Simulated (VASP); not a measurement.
# GaP (P1) in VASP: a series of runs

GaP is run at these levels: PBEsol; tasks: single point.

Everything below comes from runs of VASP 6.6.1. Logs are shortened: lines on timing, memory, paths and dates and some standing lists are left out, and cuts for length are marked.

**1. The cell of the first run**

The typed cell holds 16 atoms: a = 7.734 Å, b = 7.734 Å, c = 7.734 Å, α = 60.00°, β = 60.00°, γ = 60.00°.

**2. Single point, PBEsol**

File INCAR:

```
PREC     = Accurate       # precision mode
ENCUT    = 520            # plane-wave cutoff, eV
EDIFF    = 1E-7           # SCF threshold, eV
ISMEAR   = -1             # smearing method
SIGMA    = 0.0517         # smearing width, eV
LREAL    = Auto         
LASPH    = True           # aspherical terms in the spheres
NELM     = 60             # most SCF steps
ALGO     = Normal         # electronic algorithm
ISIF     = 2              # what is computed and relaxed
LWAVE    = False          # write WAVECAR
LCHARG   = False          # write CHGCAR
GGA      = PS             # functional
NBANDS   = 86             # bands
```

File KPOINTS:

```
Automatic mesh
0
Gamma
  2 2 2
  0.5 0.5 0.5
```

File POSCAR:

```
GaP
1.0
   -5.4686081064     -5.4686081064      0.0000000000
   -5.4686081064      0.0000000000     -5.4686081064
    0.0000000000     -5.4686081064     -5.4686081064
Ga P
8 8
Direct
    0.4985744904      0.4867888589      0.5166231416
   -0.0039321706      0.4967456887      0.5135093694
    0.4678902657      0.0217434670      0.5047634510
    0.0338841249     -0.0192335962      0.5217923728
    0.5142495943      0.4860916065      0.0153968795
   -0.0016126590      0.4580807312      0.0306674014
    0.5151820070     -0.0298987415     -0.0001657643
   -0.0070104676     -0.0047607178      0.0257839833
    0.1354695721      0.0877448138      0.1495435372
    0.6312029374      0.1167745956      0.1275129771
    0.1204741659      0.6073927653      0.1311461685
    0.6337136311      0.5986796706      0.1452705121
    0.1031191098      0.1428831587      0.6426103190
    0.6494147013      0.1078432553      0.6211254187
    0.1211833043      0.6071548620      0.6585169261
    0.6217658925      0.6323806593      0.6282179913
```

Potentials or basis: VASP PAW PBE potentials, release 64 (Ga_d, P).

On the command line:

```bash
cat potpaw_PBE.64/Ga_d/POTCAR potpaw_PBE.64/P/POTCAR > POTCAR
mpirun -np 1 vasp_std > vasp.out
```

OUTCAR:

```text
PREC = Accurate
   ENCUT = 520
   EDIFF = 1E-7
   ISMEAR = -1
   LREAL = Auto
   LASPH = True
   NELM = 60
   ISIF = 2
   GGA = PS

 ion  position               nearest neighbor table
   1  0.499  0.487  0.517-  12 2.35  15 2.39  14 2.40  16 2.41
   2  0.996  0.497  0.514-  13 2.24  16 2.36  15 2.41  11 2.42
   3  0.468  0.022  0.505-  13 2.31  10 2.40  14 2.45  16 2.46
   4  0.034  0.981  0.522-  13 2.25   9 2.37  15 2.37  14 2.44
   5  0.514  0.486  0.015-  12 2.29  10 2.33  16 2.45  11 2.49
   6  0.998  0.458  0.031-  12 2.31   9 2.34  11 2.36  15 2.36
[... 8 lines left out ...]
  15  0.121  0.607  0.659-   6 2.36   4 2.37   1 2.39   2 2.41
  16  0.622  0.632  0.628-   2 2.36   1 2.41   5 2.45   3 2.46

  LATTYP: Found a face centered cubic cell.
 ALAT       =    10.9372162128

  Lattice vectors:

 A1 = (  -5.4686081064,  -5.4686081064,   0.0000000000)
 A2 = (  -5.4686081064,   0.0000000000,  -5.4686081064)
 A3 = (   0.0000000000,  -5.4686081064,  -5.4686081064)

Analysis of symmetry for initial positions (statically):
=====================================================================
 Subroutine PRICEL returns:
 Original cell was already a primitive cell.

 Routine SETGRP: Setting up the symmetry group for a
 face centered cubic supercell.

 Subroutine GETGRP returns: Found  1 space group operations
 (whereof  1 operations were pure point group operations)
 out of a pool of 48 trial point group operations.

The static configuration has the point symmetry C_1 .

Analysis of symmetry for dynamics (positions and initial velocities):
=====================================================================
 Subroutine PRICEL returns:
 Original cell was already a primitive cell.

 Routine SETGRP: Setting up the symmetry group for a
 face centered cubic supercell.

 Subroutine GETGRP returns: Found  1 space group operations
 (whereof  1 operations were pure point group operations)
 out of a pool of 48 trial point group operations.

The dynamic configuration has the point symmetry C_1 .

 Subroutine INISYM returns: Found  1 space group operations
 (whereof  1 operations are pure point group operations),
 and found     1 'primitive' translations

----------------------------------------------------------------------------------------

                                     Primitive cell

  volume of cell :     327.0848

  direct lattice vectors                    reciprocal lattice vectors
    -5.468608106 -5.468608106  0.000000000    -0.091430944 -0.091430944  0.091430944
    -5.468608106  0.000000000 -5.468608106    -0.091430944  0.091430944 -0.091430944
     0.000000000 -5.468608106 -5.468608106     0.091430944 -0.091430944 -0.091430944

  length of vectors
     7.733779751  7.733779751  7.733779751     0.158363040  0.158363040  0.158363040

  position of ions in fractional coordinates (direct lattice)
     0.498574490  0.486788859  0.516623142
     0.996067829  0.496745689  0.513509369
     0.467890266  0.021743467  0.504763451
     0.033884125  0.980766404  0.521792373
     0.514249594  0.486091606  0.015396880
     0.998387341  0.458080731  0.030667401
[... 8 lines left out ...]
     0.121183304  0.607154862  0.658516926
     0.621765893  0.632380659  0.628217991

  ion indices of the primitive-cell ions
   primitive index   ion index
                 1           1
                 2           2
                 3           3
                 4           4
                 5           5
                 6           6
[... 8 lines left out ...]
                15          15
                16          16

----------------------------------------------------------------------------------------

 KPOINTS: Automatic mesh

Automatic generation of k-mesh.
 Grid dimensions read from file:
 generate k-points for:    2    2    2

 Generating k-lattice:

  Cartesian coordinates                     Fractional coordinates (reciprocal lattice)
    -0.045715472 -0.045715472  0.045715472     0.500000000  0.000000000  0.000000000
    -0.045715472  0.045715472 -0.045715472     0.000000000  0.500000000  0.000000000
     0.045715472 -0.045715472 -0.045715472     0.000000000  0.000000000  0.500000000

  Length of vectors
     0.079181520  0.079181520  0.079181520

  Shift w.r.t. Gamma in fractional coordinates (k-lattice)
     0.500000000  0.500000000  0.500000000

 Subroutine IBZKPT returns following result:
 ===========================================

 Found     16 irreducible k-points:

 Following reciprocal coordinates:
            Coordinates               Weight
  0.250000  0.250000  0.250000      2.000000
  0.250000  0.000000  0.000000      2.000000
  0.000000  0.000000 -0.250000      2.000000
  0.000000  0.250000  0.000000      2.000000
 -0.250000  0.250000  0.250000      2.000000
  0.250000 -0.250000  0.250000      2.000000
[... 8 lines left out ...]
  0.000000  0.250000  0.500000      2.000000
  0.500000  0.250000  0.000000      2.000000
   k-points           NKPTS =     16   k-points in BZ     NKDIM =     16   number of bands    NBANDS=     86
   number of dos      NEDOS =    301   number of ions     NIONS =     16
   total plane-waves  NPLWV = 216000
   dimension x,y,z NGX =    60 NGY =   60 NGZ =   60
   dimension x,y,z NGXF=   120 NGYF=  120 NGZF=  120
   ions per type =               8   8
   NGX,Y,Z   is equivalent  to a cutoff of  12.90, 12.90, 12.90 a.u.
   NGXF,Y,Z  is equivalent  to a cutoff of  25.80, 25.80, 25.80 a.u.
 SYSTEM =  unknown system
   PREC   = accura    normal or accurate (medium, high low for compatibility)
   ISTART =      0    job   : 0-new  1-cont  2-samecut
   ICHARG =      2    charge: 1-file 2-atom 10-const
   ISPIN  =      1    spin polarized calculation?
   LNONCOLLINEAR =      F non collinear calculations
   LSORBIT =      F    spin-orbit coupling
   LASPH  =      T    aspherical Exc in radial PAW
   ENCUT  =  520.0 eV  38.22 Ry    6.18 a.u.  14.38 14.38 14.38*2*pi/ulx,y,z
   NELM   =     60;   NELMIN=  2; NELMDL= -5     # of ELM steps
   EDIFF  = 0.1E-06   stopping-criterion for ELM
   LREAL  =      T    real-space projection
   EDIFFG = 0.1E-05   stopping-criterion for IOM
   NSW    =      0    number of steps for IOM
   IBRION =     -1    ionic relax: 0-MD 1-quasi-New 2-CG
   NFREE  =      0    steps in history (QN), initial steepest desc. (CG)
   ISIF   =      2    stress and relaxation
   ISYM   =      2    0-nonsym 1-usesym 2-fastsym
   POTIM  = 0.5000    time-step for ionic-motion
   TEBEG  =    0.0;   TEEND  =   0.0 temperature during run
   PSTRESS=    0.0 pullay stress
   NELECT =     144.0000    total number of electrons
   NUPDOWN=      -1.0000    fix difference up-down
   EMIN   =  10.00;   EMAX   =-10.00  energy-range for DOS
   EFERMI =   0.00;   METHOD = LEGACY
   ISMEAR =    -1;   SIGMA  =   0.05  broadening in eV -4-tet -1-fermi 0-gaus
   EFERMI_NEDOS =   21; number of points for ismear=-14 and -15
   IALGO  =     38    algorithm
   IMIX   =      4    mixing-type and parameters
     AMIX     =   0.40;   BMIX     =  1.00
     AMIX_MAG =   1.60;   BMIX_MAG =  1.00
  volume/ion in A,a.u.               =      20.44       137.95
  Fermi-wavevector in a.u.,A,eV,Ry     =   1.245400  2.353465 21.102924  1.551021
  Thomas-Fermi vector in A             =   2.379624
   LORBIT       =      0    0 simple, 1 ext, 2 COOP (PROOUT), +10 PAW based schemes
   GGA     = PS    functional components
   LHFCALC =     F    Hartree Fock is set to
   AEXX    =    0.0000 exact exchange contribution
   IVDW    =     0    specifies the selected vdW correction
   LEPSILON=     F    determine dielectric tensor
   LRPA    =     F    only Hartree local field effects (RPA)
 non-spin polarized calculation
  energy-cutoff  :      520.00
  volume of cell :      327.08
 maximum number of plane-waves:      8822
 NGX is ok and might be reduce to    60
   NGX = 29   NGY = 29   NGZ = 29

 number of electron     144.0000009 magnetization

 Free energy of the ion-electron system (eV)
  ---------------------------------------------------
  ext. energy  EPLUGINS =         0.00000000
  ---------------------------------------------------
  free energy    TOTEN  =       -78.49207098 eV

  energy without entropy =      -78.49207072  energy(sigma->0) =      -78.49207085

 E-fermi :   5.1264     XC(G=0):  -9.9856

 val. band max:        4.3599023894   @ k =   0.2500   0.2500   0.2500
 cond. band min:       5.8571599631   @ k =   0.2500   0.0000   0.0000
 fundamental gap:      1.4972575737
 Fermi energy:         5.1264370080

 k-point     1 :       0.2500    0.2500    0.2500
  band No.  band energies     occupation
      1     -10.3651      2.00000
      2     -10.3271      2.00000
      3     -10.2871      2.00000
      4     -10.2373      2.00000
      5     -10.2331      2.00000
      6     -10.2198      2.00000
[... 76 lines left out ...]
     83       7.3258      0.00000
     84       8.5867      0.00000

 k-point     2 :       0.2500    0.0000    0.0000
  band No.  band energies     occupation
      1     -10.3676      2.00000
      2     -10.3289      2.00000
      3     -10.2878      2.00000
      4     -10.2369      2.00000
      5     -10.2280      2.00000
      6     -10.2208      2.00000
[... 1207 lines left out ...]
     83       8.6449      0.00000
     84       8.7735      0.00000

 k-point    16 :       0.5000    0.2500    0.0000
  band No.  band energies     occupation
      1     -10.3647      2.00000
      2     -10.3261      2.00000
      3     -10.2830      2.00000
      4     -10.2339      2.00000
      5     -10.2274      2.00000
      6     -10.2189      2.00000
[... 76 lines left out ...]
     83       8.7260      0.00000
     84       8.7907      0.00000
 [bands above 84 left out]

------------------------ aborting loop because EDIFF is reached ----------------------------------------

  FORCE on cell =-STRESS in cart. coord.  units (eV):
  Direction    XX          YY          ZZ          XY          YZ          ZX
  --------------------------------------------------------------------------------------
  -------------------------------------------------------------------------------------
  Total       -2.3846653     -2.6844427     -2.3625109      0.8036114     -0.3374666      1.2942730
  in kB      -11.6809350    -13.1493510    -11.5724153      3.9363730     -1.6530311      6.3398075
  external PRESSURE =     -12.1342337 kB  Pullay stress =       0.0000000 kB

 VOLUME and BASIS-vectors are now :
 -----------------------------------------------------------------------------
  energy-cutoff  :      520.00
  volume of cell :      327.08
      direct lattice vectors                 reciprocal lattice vectors
    -5.468608106 -5.468608106  0.000000000    -0.091430944 -0.091430944  0.091430944
    -5.468608106  0.000000000 -5.468608106    -0.091430944  0.091430944 -0.091430944
     0.000000000 -5.468608106 -5.468608106     0.091430944 -0.091430944 -0.091430944

 POSITION                                       TOTAL-FORCE (eV/Angst)
 -----------------------------------------------------------------------------------
     -5.38857     -5.55172     -5.48727         0.155671     -0.686160     -0.257412
     -8.16361     -8.25529     -5.52469        -1.062569      1.194352     -0.649893
     -2.67761     -5.31906     -2.87926        -0.626568     -1.318545      0.800089
     -5.54873     -3.03878     -8.21691         1.252792      1.036723      0.391110
     -5.47047     -2.89643     -2.74244         0.451411      1.452521      0.335713
     -7.96485     -5.62750     -2.67277        -0.656472     -0.238426     -0.038339
[... 8 lines left out ...]
     -3.98300     -4.26388     -6.92146        -0.234669      0.176901      0.587326
     -6.85844     -6.83567     -6.89372         0.380924      0.084546     -0.435918
 -----------------------------------------------------------------------------------
    total drift:                               -0.001782     -0.000251      0.008407

  FREE ENERGIE OF THE ION-ELECTRON SYSTEM (eV)
  ---------------------------------------------------
  free  energy   TOTEN  =       -78.4920709816 eV

  energy  without entropy=      -78.4920707168  energy(sigma->0) =      -78.49207085
```

It took 9.4 min on 1 thread of Intel Xeon 6975P-C (Granite Rapids), shared host; peak memory 0.63 GiB.

What came out:

```yaml
Free_energy: -78.4921 eV
Pressure: -1.2 GPa
Largest_force: 1.726 eV/Å
Band_gap_on_the_k_mesh: 1.50 eV (least direct gap 1.52 eV)
```

Forces on the atoms (eV/Å):
```
Ga   0.156 -0.686 -0.257
Ga  -1.063  1.194 -0.650
Ga  -0.627 -1.319  0.800
Ga   1.253  1.037  0.391
Ga   0.451  1.453  0.336
Ga  -0.656 -0.238 -0.038
Ga  -0.708  0.136 -0.330
Ga   0.660 -0.112  1.149
P   -0.717 -0.555 -0.129
P    0.935  0.472 -0.252
P   -0.694 -0.754 -0.434
P   -0.005  0.175 -0.464
P    0.419 -1.355  0.075
P    0.450  0.291 -0.348
P   -0.235  0.177  0.587
P    0.381  0.085 -0.436
```

Caveat: the atoms stand as in a frame of molecular dynamics; the PAW data sets were made with another functional, which shifts forces and pressure a little; a shifted mesh leaves out Γ, where band edges can lie. A k mesh can miss the band edges.

[end of part 1 of 2]
